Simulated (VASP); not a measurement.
# EuZn (Pm-3m) in VASP: single point with RPBE+U

Aim: the single point of EuZn with RPBE+U.

Program: VASP 6.6.1. These are calculated values, not measurements. Logs are shortened: lines on timing, memory, paths and dates and some standing lists are left out, and cuts for length are marked.

### 1 The cell of the first run

Symmetry: Pm-3m, No. 221, cubic system. Conventional cell: a = 3.808 Å, b = 3.808 Å, c = 3.808 Å, α = 90.00°, β = 90.00°, γ = 90.00°. Within 4.3 Å of Eu (site symmetry m-3m) lie 8 Zn at 3.30 Å and 6 Eu at 3.81 Å. Within 4.3 Å of Zn (site symmetry m-3m) lie 8 Eu at 3.30 Å and 6 Zn at 3.81 Å.

### 2 Single point, RPBE+U, collinear spin, ferromagnetic start

The input, INCAR:

```
ALGO     = Normal         # electronic algorithm
EDIFF    = 1E-6           # SCF threshold, eV
ENCUT    = 600            # plane-wave cutoff, eV
GGA      = RP             # functional
GGA_COMPAT= False        
ISIF     = 2              # what is computed and relaxed
ISMEAR   = -1             # smearing method
ISPIN    = 2              # spin polarisation
LASPH    = True           # aspherical terms in the spheres
LCHARG   = False          # write CHGCAR
LDAU     = True           # DFT+U
LDAUJ    = 0 0          
LDAUL    = 3 -1           # shell
LDAUPRINT= 1            
LDAUTYPE = 2            
LDAUU    = 6 0            # U, eV
LMAXMIX  = 6              # l up to which the mixer works
LORBIT   = 11             # projections on sites
LREAL    = False          # projectors in reciprocal space
LWAVE    = False          # write WAVECAR
MAGMOM   = 7 0            # initial moments
NBANDS   = 26             # bands
NELM     = 200            # most SCF steps
PREC     = Accurate       # precision mode
SIGMA    = 0.08           # smearing width, eV
```

The input, KPOINTS:

```
k-points
0
Gamma
  9 9 9
```

The input, POSCAR:

```
EuZn
1.0
    3.8080000000      0.0000000000      0.0000000000
    0.0000000000      3.8080000000      0.0000000000
    0.0000000000      0.0000000000      3.8080000000
Eu Zn
1 1
Direct
    0.0000000000      0.0000000000      0.0000000000
    0.5000000000      0.5000000000      0.5000000000
```

Potentials or basis: VASP PAW PBE potentials, release 64 (Eu, Zn).

Run with:

```sh
cat potpaw_PBE.64/Eu/POTCAR potpaw_PBE.64/Zn/POTCAR > POTCAR
mpirun -np 1 vasp_std > vasp.out
```

OUTCAR:

```text
EDIFF = 1E-6
   ENCUT = 600
   GGA = RP
   ISIF = 2
   ISMEAR = -1
   ISPIN = 2
   LASPH = True
   LORBIT = 11
   LREAL = False
   NELM = 200
   PREC = Accurate

 ion  position               nearest neighbor table
   1  0.000  0.000  0.000-   2 3.30   2 3.30   2 3.30   2 3.30   2 3.30   2 3.30   2 3.30   2 3.30

   2  0.500  0.500  0.500-   1 3.30   1 3.30   1 3.30   1 3.30   1 3.30   1 3.30   1 3.30   1 3.30

  LATTYP: Found a simple cubic cell.
 ALAT       =     3.8080000000

  Lattice vectors:

 A1 = (   3.8080000000,   0.0000000000,   0.0000000000)
 A2 = (   0.0000000000,   3.8080000000,   0.0000000000)
 A3 = (   0.0000000000,   0.0000000000,   3.8080000000)

Analysis of symmetry for initial positions (statically):
=====================================================================
 Subroutine PRICEL returns:
 Original cell was already a primitive cell.

 Routine SETGRP: Setting up the symmetry group for a
 simple cubic supercell.

 Subroutine GETGRP returns: Found 48 space group operations
 (whereof 48 operations were pure point group operations)
 out of a pool of 48 trial point group operations.

The static configuration has the point symmetry O_h .

Analysis of symmetry for dynamics (positions and initial velocities):
=====================================================================
 Subroutine PRICEL returns:
 Original cell was already a primitive cell.

 Routine SETGRP: Setting up the symmetry group for a
 simple cubic supercell.

 Subroutine GETGRP returns: Found 48 space group operations
 (whereof 48 operations were pure point group operations)
 out of a pool of 48 trial point group operations.

The dynamic configuration has the point symmetry O_h .

Analysis of structural, dynamic, and magnetic symmetry:
=====================================================================
 Subroutine PRICEL returns:
 Original cell was already a primitive cell.

 Routine SETGRP: Setting up the symmetry group for a
 simple cubic supercell.

 Subroutine GETGRP returns: Found 48 space group operations
 (whereof 48 operations were pure point group operations)
 out of a pool of 48 trial point group operations.

The overall configuration has the point symmetry O_h .

 Subroutine INISYM returns: Found 48 space group operations
 (whereof 48 operations are pure point group operations),
 and found     1 'primitive' translations

----------------------------------------------------------------------------------------

                                     Primitive cell

  volume of cell :      55.2193

  direct lattice vectors                    reciprocal lattice vectors
     3.808000000  0.000000000  0.000000000     0.262605042  0.000000000  0.000000000
     0.000000000  3.808000000  0.000000000     0.000000000  0.262605042  0.000000000
     0.000000000  0.000000000  3.808000000     0.000000000  0.000000000  0.262605042

  length of vectors
     3.808000000  3.808000000  3.808000000     0.262605042  0.262605042  0.262605042

[... 113 lines left out ...]
   LEPSILON=     F    determine dielectric tensor
   LRPA    =     F    only Hartree local field effects (RPA)
 spin polarized calculation
  energy-cutoff  :      600.00
  volume of cell :       55.22
 maximum number of plane-waves:      1857
   NGX = 15   NGY = 15   NGZ = 15

atom =   1  type =  1  l = 3

 onsite density matrix

spin component  1

  0.9740 -0.0000  0.0002  0.0000 -0.0000 -0.0000  0.0000
 -0.0000  0.9676 -0.0000  0.0000 -0.0000  0.0000  0.0000
  0.0002 -0.0000  0.9738 -0.0000 -0.0000 -0.0000  0.0000
  0.0000  0.0000 -0.0000  0.9742  0.0000  0.0000 -0.0000
 -0.0000 -0.0000 -0.0000  0.0000  0.9738  0.0000 -0.0002
 -0.0000  0.0000 -0.0000  0.0000  0.0000  0.9737 -0.0000
  0.0000  0.0000  0.0000 -0.0000 -0.0002 -0.0000  0.9740

spin component  2

  0.0004 -0.0000 -0.0001  0.0000  0.0000  0.0000 -0.0000
 -0.0000  0.0007  0.0000 -0.0000  0.0000 -0.0000 -0.0000
 -0.0001  0.0000  0.0004  0.0000  0.0000  0.0000 -0.0000
  0.0000 -0.0000  0.0000  0.0003 -0.0000 -0.0000  0.0000
  0.0000  0.0000  0.0000 -0.0000  0.0004 -0.0000  0.0001
  0.0000 -0.0000  0.0000 -0.0000 -0.0000  0.0005  0.0000
 -0.0000 -0.0000 -0.0000  0.0000  0.0001  0.0000  0.0004

 occupancies and eigenvectors

  o =  0.0003  v =  0.0000  0.0000  0.0000  0.0000  0.0000  0.0000  0.0000  0.0003  0.0000  0.0002 -0.0005 -0.6124 -0.0000  0.7906      0.0000  0.0000  0.0000  0.0000  0.0000  0.0000  0.0000  0.0000  0.0000  0.0000  0.0000  0.0000  0.0000  0.0000
  o =  0.0003  v =  0.0000  0.0000  0.0000  0.0000  0.0000  0.0000  0.0000 -0.0001  0.0000 -0.0001  1.0000 -0.0003  0.0000  0.0004      0.0000  0.0000  0.0000  0.0000  0.0000  0.0000  0.0000  0.0000  0.0000  0.0000  0.0000  0.0000  0.0000  0.0000
  o =  0.0003  v =  0.0000  0.0000  0.0000  0.0000  0.0000  0.0000  0.0000  0.7906 -0.0000  0.6124  0.0001  0.0002 -0.0000 -0.0003      0.0000  0.0000  0.0000  0.0000  0.0000  0.0000  0.0000  0.0000  0.0000  0.0000  0.0000  0.0000  0.0000  0.0000
  o =  0.0005  v =  0.0000  0.0000  0.0000  0.0000  0.0000  0.0000  0.0000  0.0001 -0.0000 -0.0002 -0.0000  0.7906  0.0000  0.6124      0.0000  0.0000  0.0000  0.0000  0.0000  0.0000  0.0000  0.0000  0.0000  0.0000  0.0000  0.0000  0.0000  0.0000
  o =  0.0005  v =  0.0000  0.0000  0.0000  0.0000  0.0000  0.0000  0.0000  0.6124  0.0000 -0.7906 -0.0000 -0.0002 -0.0001 -0.0001      0.0000  0.0000  0.0000  0.0000  0.0000  0.0000  0.0000  0.0000  0.0000  0.0000  0.0000  0.0000  0.0000  0.0000
  o =  0.0005  v =  0.0000  0.0000  0.0000  0.0000  0.0000  0.0000  0.0000 -0.0001 -0.0000  0.0001  0.0000  0.0000 -1.0000  0.0000      0.0000  0.0000  0.0000  0.0000  0.0000  0.0000  0.0000  0.0000  0.0000  0.0000  0.0000  0.0000  0.0000  0.0000
  o =  0.0007  v =  0.0000  0.0000  0.0000  0.0000  0.0000  0.0000  0.0000 -0.0000  1.0000  0.0000 -0.0000  0.0000 -0.0000 -0.0000      0.0000  0.0000  0.0000  0.0000  0.0000  0.0000  0.0000  0.0000  0.0000  0.0000  0.0000  0.0000  0.0000  0.0000
  o =  0.9676  v =  0.0000 -1.0000 -0.0000  0.0000 -0.0000  0.0000  0.0000  0.0000  0.0000  0.0000  0.0000  0.0000  0.0000  0.0000      0.0000  0.0000  0.0000  0.0000  0.0000  0.0000  0.0000  0.0000  0.0000  0.0000  0.0000  0.0000  0.0000  0.0000
  o =  0.9737  v =  0.0000 -0.0000 -0.0000  0.0000 -0.0599 -0.9971 -0.0464  0.0000  0.0000  0.0000  0.0000  0.0000  0.0000  0.0000      0.0000  0.0000  0.0000  0.0000  0.0000  0.0000  0.0000  0.0000  0.0000  0.0000  0.0000  0.0000  0.0000  0.0000
  o =  0.9737  v =  0.6124  0.0000 -0.7906 -0.0000  0.0000  0.0000 -0.0000  0.0000  0.0000  0.0000  0.0000  0.0000  0.0000  0.0000      0.0000  0.0000  0.0000  0.0000  0.0000  0.0000  0.0000  0.0000  0.0000  0.0000  0.0000  0.0000  0.0000  0.0000
  o =  0.9737  v =  0.0000  0.0000 -0.0000  0.0000  0.7883 -0.0758  0.6106  0.0000  0.0000  0.0000  0.0000  0.0000  0.0000  0.0000      0.0000  0.0000  0.0000  0.0000  0.0000  0.0000  0.0000  0.0000  0.0000  0.0000  0.0000  0.0000  0.0000  0.0000
  o =  0.9742  v = -0.7906  0.0000 -0.6124 -0.0000  0.0000  0.0000 -0.0000  0.0000  0.0000  0.0000  0.0000  0.0000  0.0000  0.0000      0.0000  0.0000  0.0000  0.0000  0.0000  0.0000  0.0000  0.0000  0.0000  0.0000  0.0000  0.0000  0.0000  0.0000
  o =  0.9742  v =  0.0000 -0.0000 -0.0000 -0.9947 -0.0631 -0.0000  0.0815  0.0000  0.0000  0.0000  0.0000  0.0000  0.0000  0.0000      0.0000  0.0000  0.0000  0.0000  0.0000  0.0000  0.0000  0.0000  0.0000  0.0000  0.0000  0.0000  0.0000  0.0000
  o =  0.9742  v =  0.0000  0.0000 -0.0000  0.1031 -0.6091 -0.0000  0.7864  0.0000  0.0000  0.0000  0.0000  0.0000  0.0000  0.0000      0.0000  0.0000  0.0000  0.0000  0.0000  0.0000  0.0000  0.0000  0.0000  0.0000  0.0000  0.0000  0.0000  0.0000

 number of electron      29.0000015 magnetization       7.2149112

 Free energy of the ion-electron system (eV)
  ---------------------------------------------------
  ext. energy  EPLUGINS =         0.00000000
  ---------------------------------------------------
  free energy    TOTEN  =       -11.82234522 eV

  energy without entropy =      -11.79507227  energy(sigma->0) =      -11.80870874

 E-fermi :   2.2940     XC(G=0):  -9.5850

 val. band max:        2.2764794878   @ k =   0.3333   0.3333   0.2222
 cond. band min:       2.3262725286   @ k =   0.4444   0.4444   0.4444
 fundamental gap:      0.0497930408
 Fermi energy:         2.2939811935

 spin component 1

 k-point     1 :       0.0000    0.0000    0.0000
  band No.  band energies     occupation
      1     -38.2210      1.00000
      2     -17.0212      1.00000
      3     -17.0212      1.00000
      4     -17.0212      1.00000
      5      -4.7839      1.00000
      6      -4.7839      1.00000
[... 1385 lines left out ...]
     25      11.9056      0.00000
     26      12.3336      0.00000

 [... further k-points ...]

------------------------ aborting loop because EDIFF is reached ----------------------------------------

  FORCE on cell =-STRESS in cart. coord.  units (eV):
  Direction    XX          YY          ZZ          XY          YZ          ZX
  --------------------------------------------------------------------------------------
  -------------------------------------------------------------------------------------
  Total        0.8005752      0.8005752      0.8005752      0.0000000      0.0000000     -0.0000000
  in kB       23.2285387     23.2285387     23.2285387      0.0000000      0.0000000     -0.0000000
  external PRESSURE =      23.2285387 kB  Pullay stress =       0.0000000 kB

 VOLUME and BASIS-vectors are now :
 -----------------------------------------------------------------------------
  energy-cutoff  :      600.00
  volume of cell :       55.22
      direct lattice vectors                 reciprocal lattice vectors
     3.808000000  0.000000000  0.000000000     0.262605042  0.000000000  0.000000000
     0.000000000  3.808000000  0.000000000     0.000000000  0.262605042  0.000000000
     0.000000000  0.000000000  3.808000000     0.000000000  0.000000000  0.262605042

 POSITION                                       TOTAL-FORCE (eV/Angst)
 -----------------------------------------------------------------------------------
      0.00000      0.00000      0.00000         0.000000      0.000000      0.000000
      1.90400      1.90400      1.90400         0.000000      0.000000      0.000000
 -----------------------------------------------------------------------------------
    total drift:                                0.000000      0.000000      0.000000

  FREE ENERGIE OF THE ION-ELECTRON SYSTEM (eV)
  ---------------------------------------------------
  free  energy   TOTEN  =       -11.8223452186 eV

  energy  without entropy=      -11.7950722694  energy(sigma->0) =      -11.80870874

 total charge

# of ion       s       p       d       f       tot
--------------------------------------------------
    1        2.063   5.775   0.272   6.807  14.917
    2        0.701   0.294   9.694   0.000  10.689
--------------------------------------------------
tot          2.764   6.069   9.965   6.807  25.606

 magnetization (x)

# of ion       s       p       d       f       tot
--------------------------------------------------
    1       -0.008  -0.111   0.070   6.801   6.752
    2       -0.019   0.023   0.001   0.000   0.005
--------------------------------------------------
tot         -0.027  -0.087   0.071   6.801   6.757
```

It took 2.1 min on 1 thread of Intel Xeon (Emerald Rapids), shared host; peak memory 0.27 GiB.

What came out:

| Quantity | Value |
| --- | --- |
| Free energy | -11.8223 eV |
| Pressure | 2.3 GPa |
| Net moment | 7.21 μB per cell |
| Site moments | Eu +6.75; Zn +0.01 μB |
| Valence electrons inside the program's atomic spheres | Eu 14.92; Zn 10.69 |

Eigenvalues of the final occupation matrices:
```
    site  spin  trace                         eigenvalues
site 1 f     1   6.81  0.97 0.97 0.97 0.97 0.97 0.97 0.97
site 1 f     2   0.00  0.00 0.00 0.00 0.00 0.00 0.00 0.00
```

Caveat: the PAW data sets were made with another functional, which shifts forces and pressure a little; spin-orbit coupling is left out, which moves the levels of the heavy elements.
